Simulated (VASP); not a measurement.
## CdCu2GeSe4: which input changes matter

Aim: change the input of a sound run on CdCu2GeSe4 piece by piece and see what each change does. All runs use LDA. The start is a cell from a database of measured crystal structures.

Calculated with VASP 6.6.1; LDA, no spin polarisation; plane waves and PAW (Cd, Cu, Ge_d, Se).

**1. The starting structure**

Symmetry: I-42m, No. 121, tetragonal system. The conventional cell has a = 5.748 Å, b = 5.748 Å, c = 11.053 Å, α = 90.00°, β = 90.00°, γ = 90.00°. Nearest to Cd lie 4 Se at 2.65 Å. Nearest to Cu lie 4 Se at 2.41 Å. Ge has 4 Se at 2.38 Å nearest. Nearest to Se lie 1 Ge at 2.38 Å and 2 Cu at 2.41 Å and 1 Cd at 2.65 Å. Farther neighbours and most contacts between anions are not listed.

Structure file:

```
Cd Cu Ge Se
1.0
    -2.87410    2.87410    5.52665
     2.87410   -2.87410    5.52665
     2.87410    2.87410   -5.52665
Cd Cu Ge Se
1 2 1 4
Direct
  0.00000 0.00000 0.00000
  0.25000 0.75000 0.50000
  0.75000 0.25000 0.50000
  0.50000 0.50000 0.00000
  0.40420 0.40420 0.54100
  0.59580 0.13680 0.00000
  0.86320 0.86320 0.45900
  0.13680 0.59580 0.00000
```

**2. Reference run**

A single point writes out density, ELF and potential. LDA, the lowest rung, knows the local density alone.

File INCAR:

```
SYSTEM = CdCu2GeSe4
PREC = Accurate
ENCUT = 410
EDIFF = 1E-06
NELM = 100
ISMEAR = -1
SIGMA = 0.05
LREAL = .FALSE.
ALGO = Normal
GGA = CA
NBANDS = 44
LASPH = .TRUE.
LORBIT = 11
LWAVE = .FALSE.
LCHARG = .TRUE.
ISIF = 2
LELF = .TRUE.
LVHAR = .TRUE.
```

File POSCAR:

```
CdCu2GeSe4
1.0
   -2.8741000000      2.8741000000      5.5266500000
    2.8741000000     -2.8741000000      5.5266500000
    2.8741000000      2.8741000000     -5.5266500000
Cd Cu Ge Se
1 2 1 4
Direct
    0.0000000000      0.0000000000      0.0000000000
    0.2500000000      0.7500000000      0.5000000000
    0.7500000000      0.2500000000      0.5000000000
    0.5000000000      0.5000000000      0.0000000000
    0.4042000000      0.4042000000      0.5410000000
    0.5958000000      0.1368000000      0.0000000000
    0.8632000000      0.8632000000      0.4590000000
    0.1368000000      0.5958000000      0.0000000000
```

File KPOINTS:

```
Automatic mesh
0
Gamma
6 6 6
0 0 0
```

The projector-augmented-wave data sets are Cd, Cu, Ge_d and Se (LDA family, release 64).

The run is started by

```bash
> mpirun -np 8 vasp_std
```

The log of the run:

```text
[banner, memory and clock lines left out]
running    8 mpi-ranks, on    1 nodes
 distrk:  each k-point on    8 cores,    1 groups
 distr:  one band on    1 cores,    8 groups

 POSCAR found type information on POSCAR CdCuGeSe
 POSCAR found :  4 types and       8 ions
|                                                                             |
|           W    W    AA    RRRRR   N    N  II  N    N   GGGG   !!!           |
|           W    W   A  A   R    R  NN   N  II  NN   N  G    G  !!!           |
|           W    W  A    A  R    R  N N  N  II  N N  N  G       !!!           |
|           W WW W  AAAAAA  RRRRR   N  N N  II  N  N N  G  GGG   !            |
|           WW  WW  A    A  R   R   N   NN  II  N   NN  G    G                |
|           W    W  A    A  R    R  N    N  II  N    N   GGGG   !!!           |
|                                                                             |
|     For optimal performance we recommend to set                             |
|       NCORE = 2 up to number-of-cores-per-socket                            |
|     NCORE specifies how many cores store one orbital (NPAR=cpu/NCORE).      |
|     This setting can greatly improve the performance of VASP for DFT.       |
|     The default, NCORE=1 might be grossly inefficient on modern             |
|     multi-core architectures or massively parallel machines. Do your        |
|     Unfortunately you need to use the default for GW and RPA                |
|     calculations (for HF NCORE is supported but not extensively tested      |
|     yet).                                                                   |
|                                                                             |

 LDA part: xc-table for (Slater(with rela. corr.)+CA(PZ))
 , standard interpolation
|                                                                             |
|           W    W    AA    RRRRR   N    N  II  N    N   GGGG   !!!           |
|           W    W   A  A   R    R  NN   N  II  NN   N  G    G  !!!           |
|           W    W  A    A  R    R  N N  N  II  N N  N  G       !!!           |
|           W WW W  AAAAAA  RRRRR   N  N N  II  N  N N  G  GGG   !            |
|           WW  WW  A    A  R   R   N   NN  II  N   NN  G    G                |
|           W    W  A    A  R    R  N    N  II  N    N   GGGG   !!!           |
|                                                                             |
|     The number of bands has been changed from the values supplied in        |
|     The orbitals not found in the WAVECAR file will be initialized with     |
|     random numbers, which is usually adequate. For correlated               |
|     calculations, however, you should redo the groundstate calculation.     |
|     I found NBANDS = 44. Now, NBANDS = 48.                                  |
|                                                                             |

 POSCAR, INCAR and KPOINTS ok, starting setup
 FFT: planning ... GRIDC
 FFT: planning ... GRID_SOFT
 FFT: planning ... GRID
 WAVECAR not read
 entering main loop
       N       E                     dE             d eps       ncg     rms          rms(c)
DAV:   1     0.667520891092E+03    0.66752E+03   -0.27229E+04  3496   0.189E+03
DAV:   2     0.727456794383E+02   -0.59478E+03   -0.56481E+03  2888   0.582E+02
DAV:   3    -0.297501651768E+02   -0.10250E+03   -0.99223E+02  3480   0.174E+02
DAV:   4    -0.367874308562E+02   -0.70373E+01   -0.69782E+01  3608   0.492E+01
DAV:   5    -0.370561549852E+02   -0.26872E+00   -0.26853E+00  3800   0.102E+01    0.132E+01
DAV:   6    -0.369096149388E+02    0.14654E+00   -0.27072E+01  4064   0.799E+01    0.955E+00
DAV:   7    -0.351450321763E+02    0.17646E+01   -0.73717E+00  3880   0.630E+01    0.519E+00
DAV:   8    -0.352499653030E+02   -0.10493E+00   -0.22457E+00  4584   0.171E+01    0.302E+00
DAV:   9    -0.351626624931E+02    0.87303E-01   -0.88782E-01  4024   0.167E+01    0.746E-01
DAV:  10    -0.351534646430E+02    0.91979E-02   -0.75461E-02  4152   0.539E+00    0.143E-01
DAV:  11    -0.351540581599E+02   -0.59352E-03   -0.68678E-03  4352   0.615E-01    0.873E-02
DAV:  12    -0.351539983129E+02    0.59847E-04   -0.54554E-04  4456   0.408E-01    0.310E-02
DAV:  13    -0.351539931545E+02    0.51584E-05   -0.57646E-05  4408   0.808E-02    0.176E-02
DAV:  14    -0.351539931329E+02    0.21616E-07   -0.10376E-05  4272   0.230E-02    0.605E-03
DAV:  15    -0.351539932247E+02   -0.91813E-07   -0.12339E-06  2168   0.193E-02
   1 F= -.35153993E+02 E0= -.35153125E+02  d E =-.173571E-02
```

It took 36 s on 8 MPI ranks of AMD EPYC 9R45, shared host; peak memory 1.5 GiB.

The logs omit lines about the potential files and the build; timing stands in the text.

From OUTCAR (step 2):

```text
ion  position               nearest neighbor table
   1  0.000  0.000  0.000-   7 2.65   5 2.65   8 2.65   6 2.65
   2  0.250  0.750  0.500-   5 2.41   6 2.41   8 2.41   7 2.41
   3  0.750  0.250  0.500-   5 2.41   8 2.41   6 2.41   7 2.41
   4  0.500  0.500  0.000-   7 2.38   6 2.38   8 2.38   5 2.38
   5  0.404  0.404  0.541-   4 2.38   3 2.41   2 2.41   1 2.65
   6  0.596  0.137  0.000-   4 2.38   2 2.41   3 2.41   1 2.65
   7  0.863  0.863  0.459-   4 2.38   3 2.41   2 2.41   1 2.65
   8  0.137  0.596  0.000-   4 2.38   3 2.41   2 2.41   1 2.65

  LATTYP: Found a body centered tetragonal cell.
 ALAT       =     5.7482000000
 C/A-ratio  =     1.9229149995

 Subroutine GETGRP returns: Found  8 space group operations
 (whereof  8 operations were pure point group operations)

The static configuration has the point symmetry D_2d.

 Found     30 irreducible k-points:

   k-points           NKPTS =     30   k-points in BZ     NKDIM =     30   number of bands    NBANDS=     48

   dimension x,y,z NGX =    48 NGY =   48 NGZ =   48
   dimension x,y,z NGXF=    96 NGYF=   96 NGZF=   96

   ENCUT  =  410.0 eV  30.13 Ry    5.49 a.u.  11.33 11.33 11.33*2*pi/ulx,y,z

   NELECT =      72.0000    total number of electrons

 k-points in reciprocal lattice and weights: Automatic mesh
   0.00000000  0.00000000  0.00000000       0.005
   0.16666667  0.00000000 -0.00000000       0.037
   0.33333333  0.00000000 -0.00000000       0.037
   0.50000000  0.00000000 -0.00000000       0.019
   0.16666667  0.16666667 -0.00000000       0.037
   0.33333333  0.16666667 -0.00000000       0.074
   0.50000000  0.16666667 -0.00000000       0.074
  -0.33333333  0.16666667  0.00000000       0.074
  -0.16666667  0.16666667  0.00000000       0.019
[...]
-0.33333333 -0.33333333  0.33333333       0.009
   0.50000000  0.50000000  0.50000000       0.005

 average (electrostatic) potential at core
       1 -39.0882       2 -67.8499       3 -67.8499       4 -77.5227       5 -61.3348
       6 -61.3348       7 -61.3348       8 -61.3348

 E-fermi :   3.4379

 k-point     1 :       0.0000    0.0000    0.0000
  band No.  band energies     occupation
    ...
     33       1.6720      2.00000
     34       3.1895      1.98618
     35       3.3564      1.67221
     36       3.3669      1.61086
     37       3.3669      1.61086
     38       5.0893      0.00000
     39       6.1915      0.00000
     40       6.3378      0.00000
     41       6.8648      0.00000
     42       6.8648      0.00000
    ...

 k-point     2 :       0.1667    0.0000   -0.0000
  band No.  band energies     occupation
    ...
     32       1.6732      2.00000
     33       1.8703      2.00000
     34       2.4662      2.00000
     35       3.1287      1.99589
     36       3.2447      1.95889
     37       4.1713      0.00000
     38       5.4650      0.00000
     39       5.9297      0.00000
     40       6.6060      0.00000
     41       6.7921      0.00000
    ...

 k-point     3 :       0.3333    0.0000   -0.0000
  band No.  band energies     occupation
    ...
     32       1.9314      2.00000
     33       2.0526      2.00000
     34       2.2087      2.00000
     35       2.6100      2.00000
     36       2.9557      1.99987
     37       4.7752      0.00000
     38       5.7799      0.00000
     39       6.4002      0.00000
     40       6.5677      0.00000
     41       6.8724      0.00000
    ...

  Total       -2.9899170     -2.9899170     -2.4299602      0.0000000     -0.0000000      0.0000000
  in kB      -26.2327617    -26.2327617    -21.3198447      0.0000000     -0.0000000      0.0000000
  external PRESSURE =     -24.5951227 kB  Pullay stress =       0.0000000 kB

  energy-cutoff  :      410.00
  volume of cell :      182.61
      direct lattice vectors                 reciprocal lattice vectors
    -2.874100000  2.874100000  5.526650000     0.000000000  0.173967503  0.090470719
     2.874100000 -2.874100000  5.526650000     0.173967503  0.000000000  0.090470719
     2.874100000  2.874100000 -5.526650000     0.173967503  0.173967503  0.000000000

 POSITION                                       TOTAL-FORCE (eV/Angst)
 -----------------------------------------------------------------------------------
      0.00000      0.00000      0.00000        -0.000000      0.000000      0.000000
      2.87410      0.00000      2.76333        -0.000000      0.000000      0.000000
      0.00000      2.87410      2.76333         0.000000      0.000000      0.000000
      0.00000      0.00000      5.52665        -0.000000      0.000000     -0.000000
      1.55489      1.55489      1.47783        -0.209825     -0.209825      0.397830
     -1.31921      1.31921      4.04882        -0.209825      0.209825     -0.397830
      1.31921      1.31921      7.00448         0.209825      0.209825      0.397830
      1.31921     -1.31921      4.04882         0.209825     -0.209825     -0.397830
 -----------------------------------------------------------------------------------
    total drift:                               -0.000002     -0.000002     -0.000001

  FREE ENERGIE OF THE ION-ELECTRON SYSTEM (eV)
  ---------------------------------------------------
  free  energy   TOTEN  =       -35.1539932247 eV

  energy  without entropy=      -35.1522575163  energy(sigma->0) =      -35.15312537

 total charge
# of ion       s       p       d       tot
------------------------------------------
    1        0.470   0.307   9.536  10.313
    2        0.381   0.345   9.269   9.995
    3        0.381   0.345   9.269   9.995
    4        1.140   1.127  10.099  12.366
    5        1.457   2.356   0.050   3.862
    6        1.457   2.356   0.050   3.862
    7        1.457   2.356   0.050   3.862
    8        1.457   2.356   0.050   3.862
--------------------------------------------------
tot          8.198  11.546  38.371  58.115

[... 3 further parts left out ...]
```

This run has no spin polarisation, although Cu can carry a moment. At this level the cell is under a tension of 2.5 GPa, so at these settings it is away from equilibrium.

Numbers from this step:

```yaml
scf_cycles: 15
electrons: 72
bands: 48
irreducible_k_points: 30
symmetry_operations: 8
free_energy_toten: -35.15 eV
energy_at_zero_smearing: -35.15 eV
fermi_energy: 3.438 eV
pressure: -2.460 GPa
metallic: yes
```

Force by atom:

```tsv
atom	x (eV/Å)	y (eV/Å)	z (eV/Å)	size
Cd1	0.000	0.000	0.000	0.000
Cu2	0.000	0.000	0.000	0.000
Cu3	0.000	0.000	0.000	0.000
Ge4	0.000	0.000	0.000	0.000
Se5	-0.210	-0.210	0.398	0.496
Se6	-0.210	0.210	-0.398	0.496
Se7	0.210	0.210	0.398	0.496
Se8	0.210	-0.210	-0.398	0.496
```

ELF in the ac plane of the conventional cell at fractional y = 0.000, with atoms of Cd and Cu and Ge within 0.2 Å of it. It is the smooth field of the valence electrons, not physical close to the nuclei.

Ten even steps from '_' (0.01) to '@' (0.58), each cell a mean:
```
__..==--::..________..::::----__
--==--------....__..::----------
--::--==++==--::::::==++++--::--
....::======--::::::--====--::..
____..::----::....::----::..____
______..::::..______::::::..____
__..::====--::____..::--==--..__
__::++%%##++--::::::--**%%##--..
::==##@@@@##==::::--**@@@@%%++--
****%%%%%%**==::..::++##%%%%##**
++######++--..____..::==**####**
--==##**--..__________::==****--
--++##**--..________..::++##**--
**######**==::..__..--++##%%####
++**##@@@@##==::::--**%%@@%%##++
::--**@@@@##==::::--++%%@@%%++::
__::==****==::....::--++****--..
____..----::..______::----::..__
______..::--::____..::::::..____
____..::------::::::------::..__
::::::==++==--::::--==++++--::::
------==++==::....::--++==------
::--------::..____..::::----==::
__..==--::..__________..::--::__
```
Columns run along a (5.7 Å), rows up along c (11.1 Å), edges of the conventional cell, whose origin can differ from the input's. Atoms in or near the plane, at fractional coordinates: Cd at (0.00, 0.00), Cu at (0.50, 0.25), Cu at (0.50, 0.75), Ge at (0.00, 0.50).

Electrostatic potential energy in the ac plane of the conventional cell at fractional y = 0.000, with atoms of Cd and Cu and Ge within 0.2 Å of it. With pseudopotentials it is smooth inside the atoms' cores, unlike the true potential.

Values in eV, 24 rows by 16 columns, each cell a mean:
```
-16 -15 -10  -2   2   4   4   4   4   4   4   3   0  -7 -13 -15
-12 -10  -5   0   3   4   4   4   4   4   4   3   2  -2  -8 -12
 -2  -1   1   2   3   3   3   3   3   3   3   3   3   2   0  -2
  3   3   3   3   3   2   1  -1  -2   0   2   3   3   3   3   3
  4   4   4   3   3   0 -13 -28 -32 -21  -4   2   3   4   4   4
  4   4   4   4   2  -5 -29 -45 -47 -39 -15   1   3   4   4   4
  4   4   4   3   2  -4 -25 -42 -44 -35 -12   1   3   4   4   4
  3   3   3   2   2   1  -6 -17 -20 -11  -1   2   2   2   3   3
  1   1   1   1   1   2   2   2   2   2   2   2   1   1   1   1
 -8  -4  -1   0   2   3   4   4   4   4   3   2   1   0  -3  -6
-39 -29 -10  -1   2   3   4   4   4   4   4   3   1  -4 -20 -36
-47 -45 -23  -3   2   3   4   4   4   4   4   3   0 -10 -38 -47
-47 -43 -19  -2   2   3   4   4   4   4   4   3   0  -8 -34 -46
-27 -18  -5   0   2   3   4   4   4   4   4   2   1  -2 -11 -24
 -2  -1   0   1   1   2   3   3   3   3   3   2   1   0  -1  -2
  2   2   2   1   2   2   1  -1  -2   0   2   2   1   2   2   2
  4   4   3   3   2   0 -13 -28 -32 -21  -5   1   2   3   3   4
  4   4   4   4   2  -5 -29 -45 -47 -39 -16   1   3   4   4   4
  4   4   4   4   2  -3 -25 -42 -44 -35 -12   1   3   4   4   4
  4   4   4   3   3   1  -6 -17 -20 -11  -1   2   3   3   4   4
  2   2   2   3   3   3   2   2   2   2   3   3   3   3   2   2
 -6  -4  -1   2   3   3   4   4   4   4   4   3   2   1  -2  -5
-14 -12  -7  -1   3   4   4   4   4   4   4   3   1  -4 -11 -14
-16 -15 -11  -3   2   4   4   4   4   4   4   3   0  -8 -14 -16
```
Columns run along a (5.7 Å; values clipped at the 3rd and 97th percentile), rows up along c (11.1 Å), edges of the conventional cell, whose origin can differ from the input's. Atoms in or near the plane, at fractional coordinates: Cd at (0.00, 0.00), Cu at (0.50, 0.25), Cu at (0.50, 0.75), Ge at (0.00, 0.50).

Valence density in the ac plane of the conventional cell at fractional y = 0.000, with atoms of Cd and Cu and Ge within 0.2 Å of it. It is the smooth field of the valence electrons, not physical close to the nuclei.

Ten steps, logarithmic in the rise over the least value, from '0' (0 e/Å³) to '9' (15 e/Å³), each cell a mean:
```
8641000000001357
5421000000001135
1111100000001111
0000111121110000
0000113665210000
0000126997310000
0000125897311000
0011112443211100
1111111111111111
2221110000011122
7521100000001246
9841000000001269
9741100000001268
5421100000011234
1111111000111111
0111111121111110
0001123665211100
0000126997311000
0000125897310000
0000112443210000
0000111111110000
2211000000001112
6531000000001246
8742000000001368
```
Columns run along a (5.7 Å), rows up along c (11.1 Å), edges of the conventional cell, whose origin can differ from the input's. Atoms in or near the plane, at fractional coordinates: Cd at (0.00, 0.00), Cu at (0.50, 0.25), Cu at (0.50, 0.75), Ge at (0.00, 0.50).

The pressure is -2.46 GPa and the largest force 0.496 eV/Å, so the cell is not at a minimum at these settings.

(Part 1 of 4 ends here.)

[Lines on the potential files, build, host, timing and source positions are cut from VASP's logs without a mark.]

[Logs are printed without paths, hosts, clocks, repeated set-up lines and the standing remarks that a program may print on its own settings, such as how far it seeks lower states.]

[Hosts, paths, dates, database ids (printed as entryN), source tags and the programs' standing remarks are cut or masked in the printed files.]

[A measured line is paired with the nearest computed mode of its activity, which favours agreement.]

[In band tables of VASP the shares of atoms and orbitals are scaled to a sum of 1 inside the atoms' spheres.]
